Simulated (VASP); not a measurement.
# H4BrN (P-43m) in VASP: a series of runs, part 2 of 2

VASP 6.6.1.

### 3 Single point, r2SCAN

This run uses another cell than the first one, of 10.22 Å³/atom.

The input, POSCAR:

```
H4BrN
1.0
    3.9440082000      0.0000000000      0.0000000000
    0.0000000000      3.9440082000      0.0000000000
    0.0000000000      0.0000000000      3.9440082000
H Br N
4 1 1
Direct
    0.1509971469      0.1509971469      0.1509971469
    0.1509971469      0.8490028531      0.8490028531
    0.8490028531      0.8490028531      0.1509971469
    0.8490028531      0.1509971469      0.8490028531
    0.5000000000      0.5000000000      0.5000000000
    0.0000000000      0.0000000000      0.0000000000
```

The input, INCAR.step1:

```
SYSTEM = H4BrN
ALGO     = Normal         ! electronic algorithm
EDIFF    = 1E-4           ! SCF threshold, eV
ENCUT    = 520            ! plane-wave cutoff, eV
GGA      = PE             ! functional
ISMEAR   = -1             ! smearing method
LASPH    = .True.         ! aspherical terms in the spheres
LCHARG   = .False.        ! write CHGCAR
LREAL    = .False.        ! projectors in reciprocal space
LWAVE    = .True.         ! write WAVECAR
NBANDS   = 17             ! bands
NELM     = 80             ! most SCF steps
PREC     = Accurate       ! precision mode
SIGMA    = 0.02           ! smearing width, eV
```

The input, INCAR.step2:

```
SYSTEM = H4BrN
ALGO     = Normal         ! electronic algorithm
EDIFF    = 1E-6           ! SCF threshold, eV
ENCUT    = 520            ! plane-wave cutoff, eV
ISIF     = 2              ! what is computed and relaxed
ISMEAR   = -1             ! smearing method
ISTART   = 1            
LASPH    = .True.         ! aspherical terms in the spheres
LCHARG   = .True.         ! write CHGCAR
LELF     = .True.         ! ELF
LMIXTAU  = .True.       
LREAL    = .False.        ! projectors in reciprocal space
LVHAR    = .True.       
LWAVE    = .False.        ! write WAVECAR
METAGGA  = R2SCAN         ! meta-GGA
NBANDS   = 17             ! bands
NELM     = 80             ! most SCF steps
PREC     = Accurate       ! precision mode
SIGMA    = 0.02           ! smearing width, eV
```

The input, KPOINTS:

```
k-points
0
Gamma
  8 8 8
  0 0 0
```

Potentials or basis: VASP PAW PBE potentials, release 64 (H, Br, N).

Launch:

```sh
cat potpaw_PBE.64/H/POTCAR potpaw_PBE.64/Br/POTCAR potpaw_PBE.64/N/POTCAR > POTCAR
cp INCAR.step1 INCAR
mpirun -np 1 vasp_std > vasp.out
cp INCAR.step2 INCAR
mpirun -np 1 vasp_std > vasp.out
```

OUTCAR:

```text
SYSTEM = H4BrN
   EDIFF = 1E-6
   ENCUT = 520
   ISIF = 2
   ISMEAR = -1
   ISTART = 1
   LASPH = .True.
   LREAL = .False.
   METAGGA = R2SCAN
   NELM = 80
   PREC = Accurate

 ion  position               nearest neighbor table
   1  0.151  0.151  0.151-   6 1.03
   2  0.151  0.849  0.849-   6 1.03
   3  0.849  0.849  0.151-   6 1.03
   4  0.849  0.151  0.849-   6 1.03
   5  0.500  0.500  0.500-
   6  0.000  0.000  0.000-   1 1.03   2 1.03   3 1.03   4 1.03

  LATTYP: Found a simple cubic cell.
 ALAT       =     3.9440082000

  Lattice vectors:

 A1 = (   3.9440082000,   0.0000000000,   0.0000000000)
 A2 = (   0.0000000000,   3.9440082000,   0.0000000000)
 A3 = (   0.0000000000,   0.0000000000,   3.9440082000)

Analysis of symmetry for initial positions (statically):
=====================================================================
 Subroutine PRICEL returns:
 Original cell was already a primitive cell.

 Routine SETGRP: Setting up the symmetry group for a
 simple cubic supercell.

 Subroutine GETGRP returns: Found 24 space group operations
[... 177 lines left out ...]
 fundamental gap:      5.0267412379
 Fermi energy:        -0.0560161707

 k-point     1 :       0.0000    0.0000    0.0000
  band No.  band energies     occupation
      1     -19.7474      2.00000
      2     -13.6902      2.00000
      3      -8.2007      2.00000
      4      -8.2006      2.00000
      5      -8.2006      2.00000
      6      -0.5628      2.00000
[... 457 lines left out ...]
      4      -8.5299      2.00000
      5      -8.0705      2.00000
      6      -1.7547      2.00000
[... 9 lines left out ...]
     16      14.3146      0.00000
     17      16.0060      0.00000

 [... further k-points ...]

------------------------ aborting loop because EDIFF is reached ----------------------------------------

  FORCE on cell =-STRESS in cart. coord.  units (eV):
  Direction    XX          YY          ZZ          XY          YZ          ZX
  --------------------------------------------------------------------------------------
  -------------------------------------------------------------------------------------
  Total        0.5821713      0.5821713      0.5821713      0.0000000     -0.0000000     -0.0000000
  in kB       15.2036541     15.2036541     15.2036541      0.0000000     -0.0000000     -0.0000000
  external PRESSURE =      15.2036541 kB  Pullay stress =       0.0000000 kB

 VOLUME and BASIS-vectors are now :
 -----------------------------------------------------------------------------
  energy-cutoff  :      520.00
  volume of cell :       61.35
      direct lattice vectors                 reciprocal lattice vectors
     3.944008200  0.000000000  0.000000000     0.253549169  0.000000000  0.000000000
     0.000000000  3.944008200  0.000000000     0.000000000  0.253549169  0.000000000
     0.000000000  0.000000000  3.944008200     0.000000000  0.000000000  0.253549169

 POSITION                                       TOTAL-FORCE (eV/Angst)
 -----------------------------------------------------------------------------------
      0.59553      0.59553      0.59553         0.038954      0.038954      0.038954
      0.59553      3.34847      3.34847         0.038954     -0.038954     -0.038954
      3.34847      3.34847      0.59553        -0.038954     -0.038954      0.038954
      3.34847      0.59553      3.34847        -0.038954      0.038954     -0.038954
      1.97200      1.97200      1.97200        -0.000000     -0.000000     -0.000000
      0.00000      0.00000      0.00000        -0.000000     -0.000000     -0.000000
 -----------------------------------------------------------------------------------
    total drift:                                0.000000      0.000000      0.000000

  FREE ENERGIE OF THE ION-ELECTRON SYSTEM (eV)
  ---------------------------------------------------
  free  energy   TOTEN  =       -39.6910117194 eV

  energy  without entropy=      -39.6910117194  energy(sigma->0) =      -39.69101172
```

OSZICAR.step1:

```text
N       E                     dE             d eps       ncg     rms          rms(c)
DAV:   1     0.513286470861E+02    0.51329E+02   -0.67147E+03  1190   0.814E+02
DAV:   2    -0.240473098760E+02   -0.75376E+02   -0.70358E+02  1685   0.158E+02
DAV:   3    -0.283521995009E+02   -0.43049E+01   -0.42877E+01  1380   0.392E+01
DAV:   4    -0.283786877796E+02   -0.26488E-01   -0.26482E-01  1585   0.371E+00
DAV:   5    -0.283788328653E+02   -0.14509E-03   -0.14508E-03  1465   0.269E-01    0.841E+00
DAV:   6    -0.267786208056E+02    0.16002E+01   -0.24097E+00  1438   0.115E+01    0.405E+00
DAV:   7    -0.267198046471E+02    0.58816E-01   -0.42338E-01  1311   0.430E+00    0.262E+00
DAV:   8    -0.267130394183E+02    0.67652E-02   -0.52093E-02  1433   0.150E+00    0.333E-01
DAV:   9    -0.267117793447E+02    0.12601E-02   -0.42424E-03  1576   0.648E-01    0.134E-01
DAV:  10    -0.267125648299E+02   -0.78549E-03   -0.11483E-03  1232   0.249E-01    0.478E-02
DAV:  11    -0.267125985130E+02   -0.33683E-04   -0.31890E-05  1181   0.457E-02
   1 F= -.26712599E+02 E0= -.26712599E+02  d E =-.365269E-11
```

Wall time 86 s (1 thread of Intel Xeon 6975P-C (Granite Rapids), shared host); peak memory 0.19 GiB.

Results:

| Property | Result |
| --- | --- |
| Free energy | -39.6910 eV |
| Pressure | 1.5 GPa |
| Largest force | 0.067 eV/Å |
| Band gap on the k mesh | 5.03 eV (least direct gap 5.08 eV) |

Forces in eV/Å, atoms in the order of the input:
```
H    0.039  0.039  0.039
H    0.039 -0.039 -0.039
H   -0.039 -0.039  0.039
H   -0.039  0.039 -0.039
Br   0.000  0.000  0.000
N    0.000  0.000  0.000
```

Caveat: the PAW data sets were made with another functional, which shifts forces and pressure a little.
